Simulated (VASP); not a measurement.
# BaZnAsF (P4/nmm) in VASP: single point with PBEsol

Aim: the single point of BaZnAsF with PBEsol.

Program: VASP 6.6.1. These are calculated values, not measurements. Logs are shortened: lines on timing, memory, paths and dates and some standing lists are left out, and cuts for length are marked.

### 1 The cell of the first run

The structure is tetragonal, space group P4/nmm (No. 129). Conventional cell: a = 4.299 Å, b = 4.299 Å, c = 9.622 Å, α = 90.00°, β = 90.00°, γ = 90.00°. Within 3.5 Å of Ba (site symmetry 4mm) lie 4 F at 2.67 Å and 4 As at 3.49 Å. Within 3.5 Å of Zn (site symmetry -4m2) lie 4 As at 2.63 Å and 4 Zn at 3.04 Å. As (site symmetry 4mm) has 4 Zn at 2.63 Å and 4 Ba at 3.49 Å within 3.5 Å. Within 3.5 Å of F (site symmetry -4m2) lie 4 Ba at 2.67 Å and 4 F at 3.04 Å.

### 2 Single point, PBEsol

INCAR reads:

```
SYSTEM = BaZnAsF
ALGO = Normal
EDIFF = 1E-6
ENCUT = 600
GGA = PS
GGA_COMPAT = .FALSE.
ISIF = 2
ISMEAR = 0
LASPH = .TRUE.
LCHARG = .TRUE.
LELF = .TRUE.
LREAL = .FALSE.
LVHAR = .TRUE.
LWAVE = .FALSE.
NBANDS = 44
NELM = 120
PREC = Accurate
SIGMA = 0.01
```

KPOINTS reads:

```
k-points
0
G
  4 4 2
  0 0 0
```

POSCAR reads:

```
BaZnAsF
1.0
    4.2992330000      0.0000000000      0.0000000000
    0.0000000000      4.2992330000      0.0000000000
    0.0000000000      0.0000000000      9.6216940000
Ba Zn As F
2 2 2 2
Direct
    0.0000000000      0.5000000000      0.8354870000
    0.5000000000      0.0000000000      0.1645130000
    0.5000000000      0.5000000000      0.5000000000
    0.0000000000      0.0000000000      0.5000000000
    0.0000000000      0.5000000000      0.3433890000
    0.5000000000      0.0000000000      0.6566110000
    0.5000000000      0.5000000000      0.0000000000
    0.0000000000      0.0000000000      0.0000000000
```

Potentials or basis: VASP PAW PBE potentials, release 64 (Ba_sv, Zn, As, F).

Run with:

```
> cat potpaw_PBE.64/Ba_sv/POTCAR potpaw_PBE.64/Zn/POTCAR potpaw_PBE.64/As/POTCAR potpaw_PBE.64/F/POTCAR > POTCAR
> mpirun -np 1 vasp_std > vasp.out
```

OUTCAR:

```text
SYSTEM = BaZnAsF
   EDIFF = 1E-6
   ENCUT = 600
   GGA = PS
   ISIF = 2
   ISMEAR = 0
   LASPH = .TRUE.
   LREAL = .FALSE.
   NELM = 120
   PREC = Accurate

 ion  position               nearest neighbor table
   1  0.000  0.500  0.835-   7 2.67   8 2.67   8 2.67   7 2.67   6 3.49   6 3.49   6 3.49   6 3.49
                             3 3.88   4 3.88   4 3.88   3 3.88   2 4.39   2 4.39   2 4.39   2 4.39
   2  0.500  0.000  0.165-   7 2.67   8 2.67   7 2.67   8 2.67   5 3.49   5 3.49   5 3.49   5 3.49
                             4 3.88   3 3.88   4 3.88   3 3.88   1 4.39   1 4.39   1 4.39   1 4.39
   3  0.500  0.500  0.500-   5 2.63   6 2.63   6 2.63   5 2.63   4 3.04   4 3.04   4 3.04   4 3.04
                             1 3.88   2 3.88   2 3.88   1 3.88
   4  0.000  0.000  0.500-   5 2.63   6 2.63   5 2.63   6 2.63   3 3.04   3 3.04   3 3.04   3 3.04
                             2 3.88   1 3.88   2 3.88   1 3.88
   5  0.000  0.500  0.343-   3 2.63   4 2.63   4 2.63   3 2.63   2 3.49   2 3.49   2 3.49   2 3.49

   6  0.500  0.000  0.657-   3 2.63   4 2.63   3 2.63   4 2.63   1 3.49   1 3.49   1 3.49   1 3.49

   7  0.500  0.500  0.000-   1 2.67   2 2.67   2 2.67   1 2.67
   8  0.000  0.000  0.000-   1 2.67   2 2.67   1 2.67   2 2.67

  LATTYP: Found a simple tetragonal cell.
 ALAT       =     4.2992330000
 C/A-ratio  =     2.2380024530

  Lattice vectors:

 A1 = (   4.2992330000,   0.0000000000,   0.0000000000)
 A2 = (   0.0000000000,   4.2992330000,   0.0000000000)
 A3 = (   0.0000000000,   0.0000000000,   9.6216940000)

Analysis of symmetry for initial positions (statically):
=====================================================================
 Subroutine PRICEL returns:
 Original cell was already a primitive cell.

 Routine SETGRP: Setting up the symmetry group for a
 simple tetragonal supercell.

 Subroutine GETGRP returns: Found 16 space group operations
 (whereof  8 operations were pure point group operations)
 out of a pool of 16 trial point group operations.

The static configuration has the point symmetry D_2d.
 The point group associated with its full space group is D_4h.

Analysis of symmetry for dynamics (positions and initial velocities):
=====================================================================
 Subroutine PRICEL returns:
 Original cell was already a primitive cell.

 Routine SETGRP: Setting up the symmetry group for a
 simple tetragonal supercell.

 Subroutine GETGRP returns: Found 16 space group operations
 (whereof  8 operations were pure point group operations)
 out of a pool of 16 trial point group operations.

The dynamic configuration has the point symmetry D_2d.
 The point group associated with its full space group is D_4h.

 Subroutine INISYM returns: Found 16 space group operations
 (whereof  8 operations are pure point group operations),
 and found     1 'primitive' translations

----------------------------------------------------------------------------------------

                                     Primitive cell

  volume of cell :     177.8417

  direct lattice vectors                    reciprocal lattice vectors
     4.299233000  0.000000000  0.000000000     0.232599629  0.000000000  0.000000000
     0.000000000  4.299233000  0.000000000     0.000000000  0.232599629  0.000000000
     0.000000000  0.000000000  9.621694000     0.000000000  0.000000000  0.103931802

  length of vectors
     4.299233000  4.299233000  9.621694000     0.232599629  0.232599629  0.103931802

  position of ions in fractional coordinates (direct lattice)
     0.000000000  0.500000000  0.835487000
     0.500000000  0.000000000  0.164513000
     0.500000000  0.500000000  0.500000000
     0.000000000  0.000000000  0.500000000
     0.000000000  0.500000000  0.343389000
     0.500000000  0.000000000  0.656611000
     0.500000000  0.500000000  0.000000000
     0.000000000  0.000000000  0.000000000

  ion indices of the primitive-cell ions
   primitive index   ion index
                 1           1
                 2           2
                 3           3
                 4           4
                 5           5
                 6           6
                 7           7
                 8           8

----------------------------------------------------------------------------------------

 KPOINTS: k-points

Automatic generation of k-mesh.
 Grid dimensions read from file:
 generate k-points for:    4    4    2

 Generating k-lattice:

  Cartesian coordinates                     Fractional coordinates (reciprocal lattice)
     0.058149907  0.000000000  0.000000000     0.250000000  0.000000000  0.000000000
     0.000000000  0.058149907  0.000000000     0.000000000  0.250000000  0.000000000
     0.000000000  0.000000000  0.051965901     0.000000000  0.000000000  0.500000000

  Length of vectors
     0.058149907  0.058149907  0.051965901

  Shift w.r.t. Gamma in fractional coordinates (k-lattice)
     0.000000000  0.000000000  0.000000000

 Subroutine IBZKPT returns following result:
 ===========================================

 Found     12 irreducible k-points:

 Following reciprocal coordinates:
            Coordinates               Weight
  0.000000  0.000000  0.000000      1.000000
  0.250000  0.000000  0.000000      4.000000
  0.500000  0.000000  0.000000      2.000000
  0.250000  0.250000  0.000000      4.000000
  0.500000  0.250000  0.000000      4.000000
  0.500000  0.500000  0.000000      1.000000
  0.000000  0.000000  0.500000      1.000000
  0.250000  0.000000  0.500000      4.000000
  0.500000  0.000000  0.500000      2.000000
  0.250000  0.250000  0.500000      4.000000
  0.500000  0.250000  0.500000      4.000000
  0.500000  0.500000  0.500000      1.000000
   k-points           NKPTS =     12   k-points in BZ     NKDIM =     12   number of bands    NBANDS=     44
   number of dos      NEDOS =    301   number of ions     NIONS =      8
   total plane-waves  NPLWV = 103680
   dimension x,y,z NGX =    36 NGY =   36 NGZ =   80
   dimension x,y,z NGXF=    72 NGYF=   72 NGZF=  160
   ions per type =               2   2   2   2
   NGX,Y,Z   is equivalent  to a cutoff of  13.92, 13.92, 13.82 a.u.
   NGXF,Y,Z  is equivalent  to a cutoff of  27.84, 27.84, 27.65 a.u.
 SYSTEM =  BaZnAsF
   PREC   = accura    normal or accurate (medium, high low for compatibility)
   ISTART =      0    job   : 0-new  1-cont  2-samecut
   ICHARG =      2    charge: 1-file 2-atom 10-const
   ISPIN  =      1    spin polarized calculation?
   LNONCOLLINEAR =      F non collinear calculations
   LSORBIT =      F    spin-orbit coupling
   LASPH  =      T    aspherical Exc in radial PAW
   ENCUT  =  600.0 eV  44.10 Ry    6.64 a.u.   8.59  8.59 19.22*2*pi/ulx,y,z
   NELM   =    120;   NELMIN=  2; NELMDL= -5     # of ELM steps
   EDIFF  = 0.1E-05   stopping-criterion for ELM
   LREAL  =      F    real-space projection
   EDIFFG = 0.1E-04   stopping-criterion for IOM
   NSW    =      0    number of steps for IOM
   IBRION =     -1    ionic relax: 0-MD 1-quasi-New 2-CG
   NFREE  =      0    steps in history (QN), initial steepest desc. (CG)
   ISIF   =      2    stress and relaxation
   ISYM   =      2    0-nonsym 1-usesym 2-fastsym
   POTIM  = 0.5000    time-step for ionic-motion
   TEBEG  =    0.0;   TEEND  =   0.0 temperature during run
   PSTRESS=    0.0 pullay stress
   NELECT =      68.0000    total number of electrons
   NUPDOWN=      -1.0000    fix difference up-down
   EMIN   =  10.00;   EMAX   =-10.00  energy-range for DOS
   EFERMI =   0.00;   METHOD = LEGACY
   ISMEAR =     0;   SIGMA  =   0.01  broadening in eV -4-tet -1-fermi 0-gaus
   EFERMI_NEDOS =   21; number of points for ismear=-14 and -15
   IALGO  =     38    algorithm
   IMIX   =      4    mixing-type and parameters
     AMIX     =   0.40;   BMIX     =  1.00
     AMIX_MAG =   1.60;   BMIX_MAG =  1.00
  volume/ion in A,a.u.               =      22.23       150.02
  Fermi-wavevector in a.u.,A,eV,Ry     =   1.188229  2.245426 19.209889  1.411887
  Thomas-Fermi vector in A             =   2.324363
   LORBIT       =      0    0 simple, 1 ext, 2 COOP (PROOUT), +10 PAW based schemes
   GGA     = PS    functional components
   LHFCALC =     F    Hartree Fock is set to
   AEXX    =    0.0000 exact exchange contribution
   IVDW    =     0    specifies the selected vdW correction
   LEPSILON=     F    determine dielectric tensor
   LRPA    =     F    only Hartree local field effects (RPA)
 non-spin polarized calculation
 Gauss-broadening in eV      SIGMA  =   0.01
  energy-cutoff  :      600.00
  volume of cell :      177.84
 maximum number of plane-waves:      5984
 NGX is ok and might be reduce to    36
   NGX = 17   NGY = 17   NGZ = 39

 number of electron      67.9999968 magnetization

 Free energy of the ion-electron system (eV)
  ---------------------------------------------------
  ext. energy  EPLUGINS =         0.00000000
  ---------------------------------------------------
  free energy    TOTEN  =       -36.41451285 eV

  energy without entropy =      -36.41451285  energy(sigma->0) =      -36.41451285

 E-fermi :   2.7451     XC(G=0):  -9.6716

 val. band max:        2.6921186053   @ k =   0.0000   0.0000   0.0000
 cond. band min:       2.8504599290   @ k =   0.0000   0.0000   0.0000
 fundamental gap:      0.1583413237
 Fermi energy:         2.7451262604

 k-point     1 :       0.0000    0.0000    0.0000
  band No.  band energies     occupation
      1     -24.9054      2.00000
      2     -24.7605      2.00000
      3     -20.6837      2.00000
      4     -20.5651      2.00000
      5     -10.0478      2.00000
      6     -10.0298      2.00000
[... 36 lines left out ...]
     43       7.7222      0.00000
     44       7.7227      0.00000

 k-point     2 :       0.2500    0.0000    0.0000
  band No.  band energies     occupation
      1     -24.8592      2.00000
      2     -24.7556      2.00000
      3     -20.6975      2.00000
      4     -20.6160      2.00000
      5     -10.2263      2.00000
      6     -10.1781      2.00000
[... 36 lines left out ...]
     43       7.4288      0.00000
     44       7.4629      0.00000

 k-point     3 :       0.5000    0.0000    0.0000
  band No.  band energies     occupation
      1     -24.7814      2.00000
      2     -24.7814      2.00000
      3     -20.6897      2.00000
      4     -20.6897      2.00000
      5     -10.2552      2.00000
      6     -10.2552      2.00000
[... 36 lines left out ...]
     43       7.7470      0.00000
     44       7.7472      0.00000

 k-point     4 :       0.2500    0.2500    0.0000
  band No.  band energies     occupation
      1     -24.8189      2.00000
      2     -24.7447      2.00000
      3     -20.7165      2.00000
      4     -20.6604      2.00000
      5     -10.2843      2.00000
      6     -10.1652      2.00000
[... 318 lines left out ...]
     43       7.1379      0.00000
     44       7.7932      0.00000

 k-point    11 :       0.5000    0.2500    0.5000
  band No.  band energies     occupation
      1     -24.7557      2.00000
      2     -24.7557      2.00000
      3     -20.7208      2.00000
      4     -20.7208      2.00000
      5     -10.2341      2.00000
      6     -10.2341      2.00000
[... 36 lines left out ...]
     43       8.2906      0.00000
     44       8.3272      0.00000

 k-point    12 :       0.5000    0.5000    0.5000
  band No.  band energies     occupation
      1     -24.7296      2.00000
      2     -24.7296      2.00000
      3     -20.7525      2.00000
      4     -20.7525      2.00000
      5     -10.2407      2.00000
      6     -10.2407      2.00000
[... 36 lines left out ...]
     43       9.5585      0.00000
     44       9.5895      0.00000

------------------------ aborting loop because EDIFF is reached ----------------------------------------

  FORCE on cell =-STRESS in cart. coord.  units (eV):
  Direction    XX          YY          ZZ          XY          YZ          ZX
  --------------------------------------------------------------------------------------
  -------------------------------------------------------------------------------------
  Total       -3.6609387     -3.6609387     -3.4344430      0.0000000      0.0000000      0.0000000
  in kB      -32.9814338    -32.9814338    -30.9409318      0.0000000      0.0000000      0.0000000
  external PRESSURE =     -32.3012664 kB  Pullay stress =       0.0000000 kB

 VOLUME and BASIS-vectors are now :
 -----------------------------------------------------------------------------
  energy-cutoff  :      600.00
  volume of cell :      177.84
      direct lattice vectors                 reciprocal lattice vectors
     4.299233000  0.000000000  0.000000000     0.232599629  0.000000000  0.000000000
     0.000000000  4.299233000  0.000000000     0.000000000  0.232599629  0.000000000
     0.000000000  0.000000000  9.621694000     0.000000000  0.000000000  0.103931802

 POSITION                                       TOTAL-FORCE (eV/Angst)
 -----------------------------------------------------------------------------------
      0.00000      2.14962      8.03880        -0.000000     -0.000000      0.150377
      2.14962      0.00000      1.58289         0.000000      0.000000     -0.150377
      2.14962      2.14962      4.81085        -0.000000      0.000000      0.000000
      0.00000      0.00000      4.81085         0.000000     -0.000000      0.000000
      0.00000      2.14962      3.30398        -0.000000     -0.000000      0.223553
      2.14962      0.00000      6.31771         0.000000     -0.000000     -0.223553
      2.14962      2.14962      0.00000        -0.000000     -0.000000      0.000000
      0.00000      0.00000      0.00000        -0.000000      0.000000      0.000000
 -----------------------------------------------------------------------------------
    total drift:                                0.000000      0.000000      0.000000

  FREE ENERGIE OF THE ION-ELECTRON SYSTEM (eV)
  ---------------------------------------------------
  free  energy   TOTEN  =       -36.4145128470 eV

  energy  without entropy=      -36.4145128470  energy(sigma->0) =      -36.41451285
```

It took 3 min on 1 thread of Intel Xeon (Emerald Rapids), shared host; peak memory 0.38 GiB.

What came out:

```yaml
Free_energy: -36.4145 eV
Pressure: -3.2 GPa
Largest_force: 0.224 eV/Å
Band_gap_on_the_k_mesh: 0.16 eV
```

Forces on the atoms (eV/Å):
```
Ba   0.000  0.000  0.150
Ba   0.000  0.000 -0.150
Zn   0.000  0.000  0.000
Zn   0.000  0.000  0.000
As   0.000  0.000  0.224
As   0.000  0.000 -0.224
F    0.000  0.000  0.000
F    0.000  0.000  0.000
```

Caveat: the cell stands under tension; semilocal functionals underestimate gaps, and a narrow one can read as zero; the PAW data sets were made with another functional, which shifts forces and pressure a little; spin-orbit coupling is left out, which moves the levels of the heavy elements.
